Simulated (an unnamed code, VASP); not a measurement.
# Al2O3: VASP beside the unnamed code

Wanted: the spread between two codes on one cell, functional and k mesh.

Program: the unnamed code. Level of theory: plane waves, with VASP 6.6.1 beside it; dielectric response at LDA and single point at HSE06. Results are calculated unless marked as measured.

### 1. Set-up

The structure is trigonal, space group R-3c (No. 167). Conventional cell: a = 4.757 Å, b = 4.757 Å, c = 12.988 Å, α = 90.00°, β = 90.00°, γ = 120.00°. Nearest to Al lie 6 O at 1.85 to 1.97 Å. Nearest to O lie 4 Al at 1.85 to 1.97 Å. Farther neighbours and most contacts between anions are not listed.

As a file:

```
Al O
1.0
     2.37850    1.37323    4.32923
    -2.37850    1.37323    4.32923
     0.00000   -2.74646    4.32923
Al O
4 6
Direct
  0.35218 0.35218 0.35218
  0.14782 0.14782 0.14782
  0.64782 0.64782 0.64782
  0.85218 0.85218 0.85218
  0.55625 0.94375 0.25000
  0.25000 0.55625 0.94375
  0.94375 0.25000 0.55625
  0.44375 0.05625 0.75000
  0.75000 0.44375 0.05625
  0.05625 0.75000 0.44375
```

### 2. VASP: dielectric response, LDA

The response to a field tests empty states and converges slowly with the mesh.

Lines of VASP's logs that name or quote its potential files are left out.

Contents of INCAR:

```
SYSTEM = Al2O3
PREC = Accurate
ENCUT = 520
EDIFF = 1E-08
NELM = 120
ISMEAR = 0
SIGMA = 0.02
LREAL = .FALSE.
ALGO = Normal
GGA = CA
NBANDS = 34
LWAVE = .FALSE.
LCHARG = .FALSE.
KPAR = 12
LEPSILON = .TRUE.
```

Contents of POSCAR:

```
Al2O3
1.0
    2.3785015500      1.3732285100      4.3292300000
   -2.3785015500      1.3732285100      4.3292300000
    0.0000000000     -2.7464570200      4.3292300000
Al O
4 6
Direct
    0.3521800000      0.3521800000      0.3521800000
    0.1478200000      0.1478200000      0.1478200000
    0.6478200000      0.6478200000      0.6478200000
    0.8521800000      0.8521800000      0.8521800000
    0.5562500000      0.9437500000      0.2500000000
    0.2500000000      0.5562500000      0.9437500000
    0.9437500000      0.2500000000      0.5562500000
    0.4437500000      0.0562500000      0.7500000000
    0.7500000000      0.4437500000      0.0562500000
    0.0562500000      0.7500000000      0.4437500000
```

Contents of KPOINTS:

```
Automatic mesh
0
Gamma
6 6 6
0 0 0
```

The projector-augmented-wave data sets are Al and O (LDA family, release 64).

Launch:

```bash
> mpirun -np 12 vasp_std
```

Numbers of over 12 decimals in the logs are rounded to 6 here.

What it wrote:

```text
[banner, memory and clock lines left out]
running   12 mpi-ranks, on    1 nodes
 distrk:  each k-point on    1 cores,   12 groups
 distr:  one band on    1 cores,    1 groups

 POSCAR found type information on POSCAR AlO
 POSCAR found :  2 types and      10 ions
|                                                                             |
|           W    W    AA    RRRRR   N    N  II  N    N   GGGG   !!!           |
|           W    W   A  A   R    R  NN   N  II  NN   N  G    G  !!!           |
|           W    W  A    A  R    R  N N  N  II  N N  N  G       !!!           |
|           W WW W  AAAAAA  RRRRR   N  N N  II  N  N N  G  GGG   !            |
|           WW  WW  A    A  R   R   N   NN  II  N   NN  G    G                |
|           W    W  A    A  R    R  N    N  II  N    N   GGGG   !!!           |
|                                                                             |
|     For optimal performance we recommend to set                             |
|       NCORE = 2 up to number-of-cores-per-socket                            |
|     NCORE specifies how many cores store one orbital (NPAR=cpu/NCORE).      |
|     This setting can greatly improve the performance of VASP for DFT.       |
|     The default, NCORE=1 might be grossly inefficient on modern             |
|     multi-core architectures or massively parallel machines. Do your        |
|     Unfortunately you need to use the default for GW and RPA                |
|     calculations (for HF NCORE is supported but not extensively tested      |
|     yet).                                                                   |
|                                                                             |

 LDA part: xc-table for (Slater(with rela. corr.)+CA(PZ))
 , standard interpolation
 POSCAR, INCAR and KPOINTS ok, starting setup
 FFT: planning ... GRIDC
 FFT: planning ... GRID_SOFT
 FFT: planning ... GRID
 WAVECAR not read
 entering main loop
       N       E                     dE             d eps       ncg     rms          rms(c)
DAV:   1     0.217071029506E+03    0.21707E+03   -0.25394E+04  2176   0.134E+03
DAV:   2    -0.789462454162E+02   -0.29602E+03   -0.28727E+03  2772   0.292E+02
DAV:   3    -0.913943239085E+02   -0.12448E+02   -0.12405E+02  2814   0.609E+01
DAV:   4    -0.914863057484E+02   -0.91982E-01   -0.91931E-01  2656   0.604E+00
DAV:   5    -0.914871829718E+02   -0.87722E-03   -0.87703E-03  2786   0.587E-01    0.175E+01
DAV:   6    -0.832788130681E+02    0.82084E+01   -0.30161E+01  2650   0.291E+01    0.628E+00
DAV:   7    -0.831759239302E+02    0.10289E+00   -0.85073E-01  2646   0.461E+00    0.319E+00
DAV:   8    -0.830958345148E+02    0.80089E-01   -0.76414E-02  2690   0.208E+00    0.737E-01
DAV:   9    -0.830889458638E+02    0.68887E-02   -0.12928E-02  2782   0.601E-01    0.268E-01
DAV:  10    -0.830890208394E+02   -0.74976E-04   -0.46941E-04  2606   0.136E-01    0.635E-02
DAV:  11    -0.830889988406E+02    0.21999E-04   -0.13911E-04  2660   0.691E-02    0.251E-02
DAV:  12    -0.830889990242E+02   -0.18363E-06   -0.41115E-06  2728   0.135E-02    0.626E-03
DAV:  13    -0.830889987216E+02    0.30261E-06   -0.11432E-06  2630   0.622E-03    0.151E-03
DAV:  14    -0.830889987193E+02    0.22542E-08   -0.52270E-08  2622   0.137E-03
   1 F= -.83088999E+02 E0= -.83088999E+02  d E =-.181775E-11
 Linear response reoptimize wavefunctions to high precision
DAV:   1    -0.830889987195E+02   -0.13415E-09   -0.27540E-09  1798   0.286E-04
DAV:   2    -0.830889987196E+02   -0.12733E-09   -0.40104E-10  1380   0.123E-04
DAV:   3    -0.830889987196E+02    0.00000E+00   -0.54043E-11  1358   0.395E-05
 Linear response G [H, r] |phi>, progress :
  Direction:   1
       N       E                     dE             d eps       ncg     rms
RMM:   1    -0.196279944753E+03   -0.19628E+03    0.13134E+02  5050   0.920E+01
RMM:   2    -0.171012614897E+03    0.25267E+02   -0.10589E+01  3768   0.182E+01
RMM:   3    -0.171059564295E+03   -0.46949E-01   -0.10858E-01  3931   0.179E+00
RMM:   4    -0.171061155534E+03   -0.15912E-02   -0.25917E-03  4090   0.236E-01
RMM:   5    -0.171061194838E+03   -0.39304E-04   -0.67807E-04  4143   0.464E-02
RMM:   6    -0.171061200780E+03   -0.59420E-05   -0.68972E-04  4186   0.243E-02
RMM:   7    -0.171061200146E+03    0.63358E-06   -0.68182E-04  4206   0.218E-02
RMM:   8    -0.171061199907E+03    0.23913E-06   -0.68048E-04  4125   0.216E-02
RMM:   9    -0.171061199791E+03    0.11609E-06   -0.65847E-04  3900   0.216E-02
RMM:  10    -0.171061201072E+03   -0.12810E-05   -0.92701E-04  3856   0.217E-02
 Linear response G [H, r] |phi>, progress :
  Direction:   2
       N       E                     dE             d eps       ncg     rms
RMM:   1    -0.197971860593E+03   -0.19797E+03    0.12667E+02  5019   0.923E+01
RMM:   2    -0.172956033063E+03    0.25016E+02   -0.10570E+01  3765   0.182E+01
RMM:   3    -0.173002573979E+03   -0.46541E-01   -0.10652E-01  3915   0.178E+00
RMM:   4    -0.173003889556E+03   -0.13156E-02   -0.19846E-03  4089   0.234E-01
RMM:   5    -0.173003907502E+03   -0.17946E-04    0.10460E-04  4140   0.444E-02
RMM:   6    -0.173003903875E+03    0.36276E-05    0.18503E-04  4179   0.227E-02
RMM:   7    -0.173003903067E+03    0.80741E-06    0.19440E-04  4189   0.203E-02
RMM:   8    -0.173003902982E+03    0.85326E-07    0.19771E-04  4090   0.201E-02
[...]
RMM:   6    -0.547133156477E+00   -0.15131E-08   -0.68548E-07  3640   0.121E-03
RMM:   7    -0.547133156414E+00    0.62497E-10   -0.68208E-07  3161   0.115E-03
RMM:   8    -0.547133156412E+00    0.19194E-11   -0.67956E-07  3045   0.115E-03
RMM:   9    -0.547133156408E+00    0.36531E-11   -0.64102E-07  3042   0.115E-03
 change of polarisation eV/A/(eV/A) component  1 :     1.094    -0.014    -0.023
 dielectric tensor                  component  1 :     3.334    -0.031    -0.049
 Linear response to external field (no local field effect), progress :
  Direction:   2
       N       E                     dE             d eps       ncg     rms          rms(c)
RMM:   1    -0.566848106549E+00   -0.56685E+00   -0.15273E+00  4067   0.286E+00
RMM:   2    -0.566430200994E+00    0.41791E-03   -0.95022E-03  3636   0.426E-01
RMM:   3    -0.566541229296E+00   -0.11103E-03   -0.11445E-04  3888   0.445E-02
RMM:   4    -0.566543277946E+00   -0.20487E-05   -0.31182E-06  4030   0.613E-03
RMM:   5    -0.566543324603E+00   -0.46656E-07   -0.70003E-07  3991   0.170E-03
RMM:   6    -0.566543326024E+00   -0.14213E-08   -0.63766E-07  3663   0.116E-03
RMM:   7    -0.566543325962E+00    0.61401E-10   -0.63452E-07  3181   0.110E-03
RMM:   8    -0.566543325959E+00    0.38557E-11   -0.63587E-07  3044   0.109E-03
RMM:   9    -0.566543325955E+00    0.34908E-11   -0.61116E-07  3049   0.109E-03
 change of polarisation eV/A/(eV/A) component  2 :    -0.014     1.133    -0.068
 dielectric tensor                  component  2 :    -0.031     3.417    -0.145
 Linear response to external field (no local field effect), progress :
  Direction:   3
       N       E                     dE             d eps       ncg     rms          rms(c)
RMM:   1    -0.546812933534E+00   -0.54681E+00   -0.14528E+00  4074   0.281E+00
RMM:   2    -0.546556992292E+00    0.25594E-03   -0.87243E-03  3687   0.407E-01
RMM:   3    -0.546664256803E+00   -0.10726E-03   -0.11138E-04  3917   0.431E-02
RMM:   4    -0.546666316630E+00   -0.20598E-05   -0.34581E-06  4025   0.595E-03
RMM:   5    -0.546666367504E+00   -0.50874E-07   -0.96407E-07  3985   0.174E-03
RMM:   6    -0.546666369815E+00   -0.23105E-08   -0.91304E-07  3593   0.122E-03
RMM:   7    -0.546666369730E+00    0.84148E-10   -0.90928E-07  3029   0.117E-03
RMM:   8    -0.546666369703E+00    0.27027E-10   -0.90967E-07  2972   0.116E-03
RMM:   9    -0.546666369684E+00    0.19296E-10   -0.92213E-07  2954   0.116E-03
 change of polarisation eV/A/(eV/A) component  3 :    -0.023    -0.068     1.093
 dielectric tensor                  component  3 :    -0.049    -0.145     3.332
 Linear response to external field, progress :
  Direction:   1
       N       E                     dE             d eps       ncg     rms          rms(c)
RMM:   1    -0.556866550089E+00   -0.55687E+00   -0.14927E+00  8675   0.285E+00
RMM:   2    -0.556727501394E+00    0.13905E-03   -0.93426E-03  7800   0.423E-01    0.120E+00
RMM:   3    -0.542105352513E+00    0.14622E-01   -0.98515E-03  7874   0.484E-01    0.699E-01
RMM:   4    -0.557328903800E+00   -0.15224E-01   -0.12379E-02  8090   0.573E-01    0.787E-02
RMM:   5    -0.560269908937E+00   -0.29410E-02   -0.27704E-04  8652   0.910E-02    0.356E-02
RMM:   6    -0.561003422215E+00   -0.73351E-03   -0.50977E-05  8429   0.354E-02    0.591E-03
RMM:   7    -0.561149198207E+00   -0.14578E-03   -0.30352E-06  8843   0.836E-03    0.317E-03
RMM:   8    -0.561204213253E+00   -0.55015E-04   -0.63432E-07  8606   0.251E-03    0.375E-04
RMM:   9    -0.561199305603E+00    0.49077E-05    0.29161E-06  8853   0.140E-03    0.122E-04
RMM:  10    -0.561200278485E+00   -0.97288E-06    0.50586E-06  8209   0.110E-03    0.211E-05
RMM:  11    -0.561200372302E+00   -0.93817E-07    0.27051E-06  6858   0.108E-03    0.506E-06
 change of polarisation eV/A/(eV/A) component  1 :     1.055    -0.016    -0.044
 dielectric tensor                  component  1 :     3.251    -0.035    -0.094
 Linear response to external field, progress :
  Direction:   2
       N       E                     dE             d eps       ncg     rms          rms(c)
RMM:   1    -0.556854285440E+00   -0.55685E+00   -0.14926E+00  8666   0.285E+00
RMM:   2    -0.556726788969E+00    0.12750E-03   -0.93273E-03  7789   0.422E-01    0.120E+00
RMM:   3    -0.542105151821E+00    0.14622E-01   -0.98480E-03  7879   0.484E-01    0.699E-01
RMM:   4    -0.557331182608E+00   -0.15226E-01   -0.12384E-02  8080   0.573E-01    0.787E-02
RMM:   5    -0.560271493660E+00   -0.29403E-02   -0.27722E-04  8639   0.908E-02    0.356E-02
RMM:   6    -0.561001516204E+00   -0.73002E-03   -0.50725E-05  8431   0.355E-02    0.592E-03
RMM:   7    -0.561150061351E+00   -0.14855E-03   -0.25928E-06  8834   0.844E-03    0.318E-03
RMM:   8    -0.561204284348E+00   -0.54223E-04   -0.76312E-07  8617   0.251E-03    0.375E-04
RMM:   9    -0.561199207115E+00    0.50772E-05    0.10345E-07  8856   0.140E-03    0.123E-04
RMM:  10    -0.561200148887E+00   -0.94177E-06    0.78389E-07  8211   0.110E-03    0.220E-05
RMM:  11    -0.561200295717E+00   -0.14683E-06   -0.18168E-06  6859   0.108E-03    0.626E-06
 change of polarisation eV/A/(eV/A) component  2 :    -0.016     1.055     0.000
 dielectric tensor                  component  2 :    -0.035     3.251     0.000
 Linear response to external field, progress :
  Direction:   3
       N       E                     dE             d eps       ncg     rms          rms(c)
RMM:   1    -0.546812933534E+00   -0.54681E+00   -0.14528E+00  4074   0.281E+00
RMM:   2    -0.546556944587E+00    0.25599E-03   -0.87241E-03  3687   0.407E-01    0.119E+00
RMM:   3    -0.533228122325E+00    0.13329E-01   -0.79430E-03  3677   0.446E-01    0.695E-01
RMM:   4    -0.550403841668E+00   -0.17176E-01   -0.13329E-02  3805   0.585E-01    0.600E-02
RMM:   5    -0.551887229052E+00   -0.14834E-02   -0.22170E-04  4032   0.870E-02    0.876E-03
RMM:   6    -0.552100076960E+00   -0.21285E-03   -0.23762E-06  4118   0.790E-03    0.385E-03
RMM:   7    -0.552154043625E+00   -0.53967E-04   -0.94473E-07  3949   0.311E-03    0.442E-04
RMM:   8    -0.552167133345E+00   -0.13090E-04   -0.76544E-07  4151   0.135E-03    0.161E-04
RMM:   9    -0.552166090449E+00    0.10429E-05   -0.74625E-07  3729   0.113E-03    0.184E-05
RMM:  10    -0.552166029561E+00    0.60888E-07   -0.79701E-07  2977   0.109E-03    0.638E-06
 change of polarisation eV/A/(eV/A) component  3 :    -0.023    -0.067     1.039
 dielectric tensor                  component  3 :    -0.049    -0.143     3.216
 Born effective charges drift removed
```

From OUTCAR (step 2):

```text
ion  position               nearest neighbor table
   1  0.352  0.352  0.352-   9 1.85   8 1.85  10 1.85   6 1.97   7 1.97   5 1.97   2 2.65   3 2.79
                             3 2.79   3 2.79   2 3.22   2 3.22   2 3.22
   2  0.148  0.148  0.148-  10 1.85   8 1.85   9 1.85   7 1.97   6 1.97   5 1.97   1 2.65   4 2.79
                             4 2.79   4 2.79   1 3.22   1 3.22   1 3.22
   3  0.648  0.648  0.648-   6 1.85   5 1.85   7 1.85   9 1.97  10 1.97   8 1.97   4 2.65   1 2.79
                             1 2.79   1 2.79   4 3.22   4 3.22   4 3.22
   4  0.852  0.852  0.852-   7 1.85   5 1.85   6 1.85  10 1.97   9 1.97   8 1.97   3 2.65   2 2.79
                             2 2.79   2 2.79   3 3.22   3 3.22   3 3.22
   5  0.556  0.944  0.250-   3 1.85   4 1.85   1 1.97   2 1.97
   6  0.250  0.556  0.944-   3 1.85   4 1.85   1 1.97   2 1.97
   7  0.944  0.250  0.556-   4 1.85   3 1.85   2 1.97   1 1.97
   8  0.444  0.056  0.750-   1 1.85   2 1.85   3 1.97   4 1.97
   9  0.750  0.444  0.056-   1 1.85   2 1.85   3 1.97   4 1.97
  10  0.056  0.750  0.444-   2 1.85   1 1.85   4 1.97   3 1.97

  LATTYP: Found a trigonal (rhomboedric) cell.
 ALAT       =     5.1269151111
 COS(alpha) =     0.5695481092

 Subroutine GETGRP returns: Found 12 space group operations
 (whereof  6 operations were pure point group operations)

The static configuration has the point symmetry S_6 .
 The point group associated with its full space group is D_3d.

 Found     32 irreducible k-points:

   k-points           NKPTS =     32   k-points in BZ     NKDIM =     32   number of bands    NBANDS=     34

   dimension x,y,z NGX =    40 NGY =   40 NGZ =   40
   dimension x,y,z NGXF=    80 NGYF=   80 NGZF=   80

   ENCUT  =  520.0 eV  38.22 Ry    6.18 a.u.   9.53  9.53  9.53*2*pi/ulx,y,z

   NELECT =      48.0000    total number of electrons

 k-points in reciprocal lattice and weights: Automatic mesh
   0.00000000  0.00000000  0.00000000       0.005
   0.16666667 -0.00000000  0.00000000       0.028
   0.33333333 -0.00000000  0.00000000       0.028
   0.50000000  0.00000000  0.00000000       0.014
   0.16666667  0.16666667  0.00000000       0.028
   0.33333333  0.16666667  0.00000000       0.056
   0.50000000  0.16666667  0.00000000       0.056
  -0.33333333  0.16666667 -0.00000000       0.056
  -0.16666667  0.16666667  0.00000000       0.028
[...]
-0.33333333  0.50000000  0.33333333       0.028
   0.50000000  0.50000000  0.50000000       0.005

 average (electrostatic) potential at core
       1 -69.6742       2 -69.6742       3 -69.6742       4 -69.6742       5 -68.2047
       6 -68.2047       7 -68.2047       8 -68.2047       9 -68.2047      10 -68.2047

  Total       -2.0061776     -2.0061776     -2.3260980      0.0000000     -0.0000000      0.0000000
  in kB      -37.8853931    -37.8853931    -43.9268876      0.0000000     -0.0000000      0.0000000
  external PRESSURE =     -39.8992246 kB  Pullay stress =       0.0000000 kB

  energy-cutoff  :      520.00
  volume of cell :       84.84
      direct lattice vectors                 reciprocal lattice vectors
     2.378501550  1.373228510  4.329230000     0.210216386  0.121368487  0.076995986
    -2.378501550  1.373228510  4.329230000    -0.210216386  0.121368487  0.076995986
     0.000000000 -2.746457020  4.329230000     0.000000000 -0.242736974  0.076995986

 POSITION                                       TOTAL-FORCE (eV/Angst)
 -----------------------------------------------------------------------------------
      0.00000      0.00000      4.57400         0.000000     -0.000000     -0.057194
      0.00000      0.00000      1.91984         0.000000     -0.000000      0.057194
      0.00000      0.00000      8.41369         0.000000     -0.000000      0.057194
      0.00000      0.00000     11.06785         0.000000     -0.000000     -0.057194
     -0.92167      1.37323      7.57615        -0.075871     -0.000000      0.000000
     -0.72842     -1.48480      7.57615         0.037935     -0.065706      0.000000
      1.65009      0.11157      7.57615         0.037935      0.065706      0.000000
      0.92167     -1.37323      5.41154         0.075871     -0.000000      0.000000
      0.72842      1.48480      5.41154        -0.037935      0.065706      0.000000
     -1.65009     -0.11157      5.41154        -0.037935     -0.065706      0.000000
 -----------------------------------------------------------------------------------
    total drift:                                0.000000     -0.000000     -0.000000

 MACROSCOPIC STATIC DIELECTRIC TENSOR (including local field effects in DFT)
 ------------------------------------------------------
           3.251001    -0.000000     0.000000
           0.000000     3.251001    -0.000000
          -0.000000     0.000000     3.215843
 ------------------------------------------------------

 PIEZOELECTRIC TENSOR (including local field effects)  for field in x, y, z        (C/m^2)
          XX          YY          ZZ          XY          YZ          ZX
  --------------------------------------------------------------------------------
  x     0.00000     0.00000     0.00000     0.00000     0.00000     0.00000
  y     0.00000     0.00000     0.00000     0.00000     0.00000     0.00000
  z     0.00000     0.00000     0.00000     0.00000     0.00000     0.00000

 BORN EFFECTIVE CHARGES (including local field effects) (in |e|, cummulative output)
 ---------------------------------------------------------------------------------
 ion    1
    1     2.95175    -0.02885    -0.00000
    2     0.02885     2.95175    -0.00000
    3     0.00000    -0.00000     2.92386
 ion    2
    1     2.95175     0.02885     0.00000
    2    -0.02885     2.95175     0.00000
    3    -0.00000    -0.00000     2.92386
 ion    3
    1     2.95175    -0.02885    -0.00000
    2     0.02885     2.95175     0.00000
    3     0.00000    -0.00000     2.92386
 ion    4
    1     2.95175     0.02885     0.00000
    2    -0.02885     2.95175     0.00000
    3    -0.00000     0.00000     2.92386
 ion    5
    1    -2.06557     0.00000     0.00000
    2     0.00000    -1.87010     0.25035
    3     0.00000     0.34435    -1.94924
 ion    6
    1    -1.91897     0.08464    -0.21681
    2     0.08464    -2.01671    -0.12517
    3    -0.29822    -0.17218    -1.94924
 ion    7
    1    -1.91897    -0.08464     0.21681
    2    -0.08464    -2.01671    -0.12517
    3     0.29822    -0.17218    -1.94924
 ion    8
    1    -2.06557     0.00000     0.00000
    2     0.00000    -1.87010     0.25035
    3     0.00000     0.34435    -1.94924
 ion    9
    1    -1.91897     0.08464    -0.21681
    2     0.08464    -2.01671    -0.12517
    3    -0.29822    -0.17218    -1.94924
 ion   10
    1    -1.91897    -0.08464     0.21681
    2    -0.08464    -2.01671    -0.12517
    3     0.29822    -0.17218    -1.94924
```

(Continued in part 2 of 2.)

[Lines on the potential files, build, host, timing and source positions are cut from VASP's logs without a mark.]

[Logs are printed without paths, hosts, clocks, repeated set-up lines and the standing remarks that a program may print on its own settings, such as how far it seeks lower states.]

[Hosts, paths, dates, database ids (printed as entryN), source tags and the programs' standing remarks are cut or masked in the printed files.]
